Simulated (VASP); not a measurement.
# Li3Au (Fm-3m) in VASP: single point with r2SCAN+D3(BJ)

Aim: the single point of Li3Au with r2SCAN+D3(BJ).

All numbers are computed with VASP 6.6.1; they aren't measurements. Logs are shortened: lines on timing, memory, paths and dates and some standing lists are left out, and cuts for length are marked.

## 1. Starting point

Symmetry: Fm-3m, No. 225, cubic system. The conventional cell has a = 6.302 Å, b = 6.302 Å, c = 6.302 Å, α = 90.00°, β = 90.00°, γ = 90.00°. Li (site symmetry -43m) is surrounded by 4 Li at 2.73 Å and 4 Au at 2.73 Å. Li (site symmetry m-3m) is surrounded by 8 Li at 2.73 Å. Au (site symmetry m-3m) is surrounded by 8 Li at 2.73 Å.

## 2. Single point, r2SCAN+D3(BJ)

Contents of POSCAR:

```
Li3Au
1.0
    0.0000000000      3.1510000000      3.1510000000
    3.1510000000      0.0000000000      3.1510000000
    3.1510000000      3.1510000000      0.0000000000
Li Au
3 1
Direct
    0.2500000000      0.2500000000      0.2500000000
    0.7500000000      0.7500000000      0.7500000000
    0.5000000000      0.5000000000      0.5000000000
    0.0000000000      0.0000000000      0.0000000000
```

Contents of INCAR.step1:

```
PREC = Accurate ; ENCUT = 520
ISMEAR = 1 ; SIGMA = 0.1
LREAL = F ; LASPH = T
NELM = 100 ; NBANDS = 18
GGA = PE ; ALGO = Normal
EDIFF = 1E-4 ; LWAVE = T
LCHARG = F
```

Contents of INCAR.step2:

```
PREC = Accurate ; ENCUT = 520
EDIFF = 1E-6 ; ISMEAR = 1
SIGMA = 0.1 ; LREAL = F
LASPH = T ; NELM = 100
ALGO = Normal ; ISIF = 2
LWAVE = F ; LCHARG = F
METAGGA = R2SCAN ; LMIXTAU = T
IVDW = 12 ; VDW_S6 = 1.0
VDW_S8 = 0.78981345 ; VDW_A1 = 0.49484001
VDW_A2 = 5.73083694 ; NBANDS = 18
ISTART = 1
```

Contents of KPOINTS:

```
regular mesh
0
Gamma
  8 8 8
```

Potentials or basis: VASP PAW PBE potentials, release 64 (Li_sv, Au).

Started as:

```
$ cat potpaw_PBE.64/Li_sv/POTCAR potpaw_PBE.64/Au/POTCAR > POTCAR
$ cp INCAR.step1 INCAR
$ mpirun -np 1 vasp_std > vasp.out
$ cp INCAR.step2 INCAR
$ mpirun -np 1 vasp_std > vasp.out
```

OUTCAR:

```text
PREC = Accurate
   ENCUT = 520
   EDIFF = 1E-6
   ISMEAR = 1
   LREAL = F
   LASPH = T
   NELM = 100
   ISIF = 2
   METAGGA = R2SCAN
   IVDW = 12
   ISTART = 1
 IVDW          = 12

 ion  position               nearest neighbor table
   1  0.250  0.250  0.250-   4 2.73   4 2.73   4 2.73   4 2.73
   2  0.750  0.750  0.750-   4 2.73   4 2.73   4 2.73   4 2.73
   3  0.500  0.500  0.500-
   4  0.000  0.000  0.000-   2 2.73   2 2.73   2 2.73   1 2.73   2 2.73   1 2.73   1 2.73   1 2.73

  LATTYP: Found a face centered cubic cell.
 ALAT       =     6.3020000000

  Lattice vectors:

 A1 = (   0.0000000000,   3.1510000000,   3.1510000000)
 A2 = (   3.1510000000,   0.0000000000,   3.1510000000)
 A3 = (   3.1510000000,   3.1510000000,   0.0000000000)

Analysis of symmetry for initial positions (statically):
=====================================================================
 Subroutine PRICEL returns:
 Original cell was already a primitive cell.

 Routine SETGRP: Setting up the symmetry group for a
 face centered cubic supercell.

 Subroutine GETGRP returns: Found 48 space group operations
 (whereof 48 operations were pure point group operations)
 out of a pool of 48 trial point group operations.

The static configuration has the point symmetry O_h .

Analysis of symmetry for dynamics (positions and initial velocities):
=====================================================================
 Subroutine PRICEL returns:
 Original cell was already a primitive cell.

 Routine SETGRP: Setting up the symmetry group for a
 face centered cubic supercell.

 Subroutine GETGRP returns: Found 48 space group operations
 (whereof 48 operations were pure point group operations)
 out of a pool of 48 trial point group operations.

The dynamic configuration has the point symmetry O_h .

 Subroutine INISYM returns: Found 48 space group operations
 (whereof 48 operations are pure point group operations),
 and found     1 'primitive' translations

----------------------------------------------------------------------------------------

                                     Primitive cell

  volume of cell :      62.5713

  direct lattice vectors                    reciprocal lattice vectors
     0.000000000  3.151000000  3.151000000    -0.158679784  0.158679784  0.158679784
     3.151000000  0.000000000  3.151000000     0.158679784 -0.158679784  0.158679784
     3.151000000  3.151000000  0.000000000     0.158679784  0.158679784 -0.158679784

  length of vectors
     4.456186935  4.456186935  4.456186935     0.274841448  0.274841448  0.274841448

  position of ions in fractional coordinates (direct lattice)
     0.250000000  0.250000000  0.250000000
     0.750000000  0.750000000  0.750000000
     0.500000000  0.500000000  0.500000000
     0.000000000  0.000000000  0.000000000

  ion indices of the primitive-cell ions
   primitive index   ion index
                 1           1
                 2           2
                 3           3
                 4           4

----------------------------------------------------------------------------------------

 KPOINTS: regular mesh

Automatic generation of k-mesh.
 Grid dimensions read from file:
 generate k-points for:    8    8    8

 Generating k-lattice:

  Cartesian coordinates                     Fractional coordinates (reciprocal lattice)
    -0.019834973  0.019834973  0.019834973     0.125000000  0.000000000  0.000000000
     0.019834973 -0.019834973  0.019834973     0.000000000  0.125000000  0.000000000
     0.019834973  0.019834973 -0.019834973     0.000000000  0.000000000  0.125000000

  Length of vectors
     0.034355181  0.034355181  0.034355181

  Shift w.r.t. Gamma in fractional coordinates (k-lattice)
     0.000000000  0.000000000  0.000000000

 Subroutine IBZKPT returns following result:
 ===========================================

 Found     29 irreducible k-points:

 Following reciprocal coordinates:
            Coordinates               Weight
  0.000000  0.000000  0.000000      1.000000
  0.125000  0.000000  0.000000      8.000000
  0.250000  0.000000  0.000000      8.000000
  0.375000  0.000000  0.000000      8.000000
  0.500000  0.000000  0.000000      4.000000
  0.125000  0.125000  0.000000      6.000000
[... 16 lines left out ...]
  0.500000  0.250000  0.125000     48.000000
 -0.375000  0.250000  0.125000     24.000000
 [... further k-points ...]
   k-points           NKPTS =     29   k-points in BZ     NKDIM =     29   number of bands    NBANDS=     18
   number of dos      NEDOS =    301   number of ions     NIONS =      4
   total plane-waves  NPLWV =  46656
   dimension x,y,z NGX =    36 NGY =   36 NGZ =   36
   dimension x,y,z NGXF=    72 NGYF=   72 NGZF=   72
   ions per type =               3   1
   NGX,Y,Z   is equivalent  to a cutoff of  13.43, 13.43, 13.43 a.u.
   NGXF,Y,Z  is equivalent  to a cutoff of  26.86, 26.86, 26.86 a.u.
 SYSTEM =  unknown system
   PREC   = accura    normal or accurate (medium, high low for compatibility)
   ISTART =      1    job   : 0-new  1-cont  2-samecut
   ICHARG =      0    charge: 1-file 2-atom 10-const
   ISPIN  =      1    spin polarized calculation?
   LNONCOLLINEAR =      F non collinear calculations
   LSORBIT =      F    spin-orbit coupling
   LASPH  =      T    aspherical Exc in radial PAW
   ENCUT  =  520.0 eV  38.22 Ry    6.18 a.u.   8.29  8.29  8.29*2*pi/ulx,y,z
   NELM   =    100;   NELMIN=  2; NELMDL=  0     # of ELM steps
   EDIFF  = 0.1E-05   stopping-criterion for ELM
   LREAL  =      F    real-space projection
   EDIFFG = 0.1E-04   stopping-criterion for IOM
   NSW    =      0    number of steps for IOM
   IBRION =     -1    ionic relax: 0-MD 1-quasi-New 2-CG
   NFREE  =      0    steps in history (QN), initial steepest desc. (CG)
   ISIF   =      2    stress and relaxation
   ISYM   =      2    0-nonsym 1-usesym 2-fastsym
   POTIM  = 0.5000    time-step for ionic-motion
   TEBEG  =    0.0;   TEEND  =   0.0 temperature during run
   PSTRESS=    0.0 pullay stress
   NELECT =      20.0000    total number of electrons
   NUPDOWN=      -1.0000    fix difference up-down
   EMIN   =  10.00;   EMAX   =-10.00  energy-range for DOS
   EFERMI =   0.00;   METHOD = LEGACY
   ISMEAR =     1;   SIGMA  =   0.10  broadening in eV -4-tet -1-fermi 0-gaus
   EFERMI_NEDOS =   21; number of points for ismear=-14 and -15
   IALGO  =     38    algorithm
   IMIX   =      4    mixing-type and parameters
     AMIX     =   0.40;   BMIX     =  1.00
     AMIX_MAG =   1.60;   BMIX_MAG =  1.00
  volume/ion in A,a.u.               =      15.64       105.56
  Fermi-wavevector in a.u.,A,eV,Ry     =   1.119334  2.115235 17.046862  1.252909
  Thomas-Fermi vector in A             =   2.255972
   LORBIT       =      0    0 simple, 1 ext, 2 COOP (PROOUT), +10 PAW based schemes
   METAGGA = R2SCAN    functional components
   LHFCALC =     F    Hartree Fock is set to
   AEXX    =    0.0000 exact exchange contribution
   IVDW    =    12    specifies the selected vdW correction
   LEPSILON=     F    determine dielectric tensor
   LRPA    =     F    only Hartree local field effects (RPA)
 non-spin polarized calculation
 Methfessel and Paxton  Order N= 1 SIGMA  =   0.10
  energy-cutoff  :      520.00
  volume of cell :       62.57
 maximum number of plane-waves:      1708
 NGX is ok and might be reduce to    36
   NGX = 17   NGY = 17   NGZ = 17

 number of electron      20.0000003 magnetization

 Free energy of the ion-electron system (eV)
  ---------------------------------------------------
  ext. energy  EPLUGINS =         0.00000000
  ---------------------------------------------------
  free energy    TOTEN  =       -59.35066547 eV

  energy without entropy =      -59.34847680  energy(sigma->0) =      -59.34993591

 E-fermi :   3.5639     XC(G=0):  -9.7683

 val. band max:        3.5586026879   @ k =  -0.2500   0.1250   0.0000
 cond. band min:       3.5680863270   @ k =   0.5000   0.3750   0.0000
 fundamental gap:      0.0094836391
 Fermi energy:         3.5638631944

 k-point     1 :       0.0000    0.0000    0.0000
  band No.  band energies     occupation
      1     -44.5629      2.00000
      2     -43.9048      2.00000
      3     -43.8912      2.00000
      4      -2.7968      2.00000
      5      -1.1751      2.00000
      6      -1.1751      2.00000
[... 10 lines left out ...]
     17      10.9096      0.00000
     18      10.9103      0.00000

 k-point     2 :       0.1250    0.0000    0.0000
  band No.  band energies     occupation
      1     -44.5628      2.00000
      2     -43.9044      2.00000
      3     -43.8918      2.00000
      4      -2.6491      2.00000
      5      -1.1607      2.00000
      6      -1.1443      2.00000
[... 10 lines left out ...]
     17      10.6368      0.00000
     18      10.9335      0.00000

 k-point     3 :       0.2500    0.0000    0.0000
  band No.  band energies     occupation
      1     -44.5623      2.00000
      2     -43.9030      2.00000
      3     -43.8933      2.00000
      4      -2.2521      2.00000
      5      -1.1039      2.00000
      6      -1.1038      2.00000
[... 10 lines left out ...]
     17      11.7712      0.00000
     18      11.7715      0.00000

 k-point     4 :       0.3750    0.0000    0.0000
  band No.  band energies     occupation
      1     -44.5619      2.00000
      2     -43.9008      2.00000
      3     -43.8956      2.00000
      4      -1.8394      2.00000
      5      -1.1208      2.00000
      6      -1.1208      2.00000
[... 10 lines left out ...]
     17      13.4461      0.00000
     18      13.4464      0.00000

 k-point     5 :       0.5000    0.0000    0.0000
  band No.  band energies     occupation
      1     -44.5618      2.00000
      2     -43.8986      2.00000
      3     -43.8980      2.00000
      4      -1.7078      2.00000
      5      -1.1386      2.00000
      6      -1.1386      2.00000
[... 10 lines left out ...]
     17      14.8888      0.00000
     18      14.8890      0.00000

 k-point     6 :       0.1250    0.1250    0.0000
  band No.  band energies     occupation
      1     -44.5627      2.00000
      2     -43.9042      2.00000
      3     -43.8920      2.00000
      4      -2.5988      2.00000
      5      -1.1735      2.00000
      6      -1.1217      2.00000
[... 10 lines left out ...]
     17      11.8407      0.00000
     18      11.8410      0.00000

 k-point     7 :       0.2500    0.1250    0.0000
  band No.  band energies     occupation
      1     -44.5623      2.00000
      2     -43.9032      2.00000
      3     -43.8931      2.00000
      4      -2.2771      2.00000
      5      -1.1487      2.00000
      6      -1.0664      2.00000
[... 10 lines left out ...]
     17      12.1092      0.00000
     18      12.8375      0.00000

 k-point     8 :       0.3750    0.1250    0.0000
  band No.  band energies     occupation
      1     -44.5619      2.00000
      2     -43.9014      2.00000
      3     -43.8950      2.00000
      4      -1.8301      2.00000
      5      -1.1080      2.00000
      6      -1.0577      2.00000
[... 10 lines left out ...]
     17      12.4506      0.00000
     18      14.2823      0.00000
[... 229 lines left out ...]
     17      15.4492      0.00000
     18      15.8690      0.00000

 k-point    20 :      -0.3750    0.3750    0.0000
  band No.  band energies     occupation
      1     -44.5614      2.00000
      2     -43.8994      2.00000
      3     -43.8974      2.00000
      4      -1.3965      2.00000
      5      -1.0445      2.00000
      6      -0.8139      2.00000
[... 10 lines left out ...]
     17      14.3589      0.00000
     18      14.6371      0.00000

 k-point    21 :       0.5000    0.5000    0.0000
  band No.  band energies     occupation
      1     -44.5614      2.00000
      2     -43.9008      2.00000
      3     -43.8960      2.00000
      4      -1.5814      2.00000
      5      -1.1650      2.00000
      6      -0.6807      2.00000
[... 10 lines left out ...]
     17      15.6336      0.00000
     18      15.6343      0.00000

 k-point    22 :       0.3750    0.2500    0.1250
  band No.  band energies     occupation
      1     -44.5620      2.00000
      2     -43.9021      2.00000
      3     -43.8944      2.00000
      4      -1.9071      2.00000
      5      -1.1270      2.00000
      6      -1.0816      2.00000
[... 10 lines left out ...]
     17      12.6088      0.00000
     18      14.4130      0.00000

 k-point    23 :       0.5000    0.2500    0.1250
  band No.  band energies     occupation
      1     -44.5617      2.00000
      2     -43.9005      2.00000
      3     -43.8962      2.00000
      4      -1.5086      2.00000
      5      -1.1342      2.00000
      6      -1.0111      2.00000
[... 10 lines left out ...]
     17      13.0051      0.00000
     18      15.3263      0.00000

 k-point    24 :      -0.3750    0.2500    0.1250
  band No.  band energies     occupation
      1     -44.5616      2.00000
      2     -43.8985      2.00000
      3     -43.8982      2.00000
      4      -1.3903      2.00000
      5      -1.1587      2.00000
      6      -0.9599      2.00000
[... 10 lines left out ...]
     17      13.5679      0.00000
     18      14.3927      0.00000

 [... further k-points ...]

------------------------ aborting loop because EDIFF is reached ----------------------------------------

 Edisp (eV)   -0.58582

 E8    (eV) :    -0.1973

  FORCE on cell =-STRESS in cart. coord.  units (eV):
  Direction    XX          YY          ZZ          XY          YZ          ZX
  --------------------------------------------------------------------------------------
  -------------------------------------------------------------------------------------
  Total      -1.00186    -1.00186    -1.00186    -0.00000     0.00000     0.00000
  in kB     -25.65316   -25.65316   -25.65316    -0.00000     0.00000     0.00000
  external pressure =      -25.65 kB  Pullay stress =        0.00 kB

 VOLUME and BASIS-vectors are now :
 -----------------------------------------------------------------------------
  energy-cutoff  :      520.00
  volume of cell :       62.57
      direct lattice vectors                 reciprocal lattice vectors
     0.000000000  3.151000000  3.151000000    -0.158679784  0.158679784  0.158679784
     3.151000000  0.000000000  3.151000000     0.158679784 -0.158679784  0.158679784
     3.151000000  3.151000000  0.000000000     0.158679784  0.158679784 -0.158679784

 POSITION                                       TOTAL-FORCE (eV/Angst)
 -----------------------------------------------------------------------------------
      1.57550      1.57550      1.57550        -0.000000     -0.000000      0.000000
      4.72650      4.72650      4.72650         0.000000      0.000000      0.000000
      3.15100      3.15100      3.15100        -0.000000      0.000000     -0.000000
      0.00000      0.00000      0.00000        -0.000000     -0.000000     -0.000000
 -----------------------------------------------------------------------------------
    total drift:                               -0.000000      0.000000      0.000000

  FREE ENERGIE OF THE ION-ELECTRON SYSTEM (eV)
  ---------------------------------------------------
  free  energy   TOTEN  =       -59.9364864196 eV

  energy  without entropy=      -59.9342977488  energy(sigma->0) =      -59.93575686
```

Wall time 2.6 min (1 thread of Intel Xeon 6975P-C, shared host); peak memory 0.24 GiB.

What came out:

```yaml
Free_energy: -59.9365 eV
Band_gap_on_the_k_mesh: none (metal or under the smearing width)
Dispersion_energy_per_atom: -0.146 eV
```

Caveat: the cutoff is under 1.25 times the usual one of these potentials, so pressure, stress and relaxed cells hold a basis-set (Pulay) error; three body term missing; the PAW data sets were made with another functional, which shifts forces and pressure a little; pairwise dispersion overbinds metals, which lowers pressure and volume.
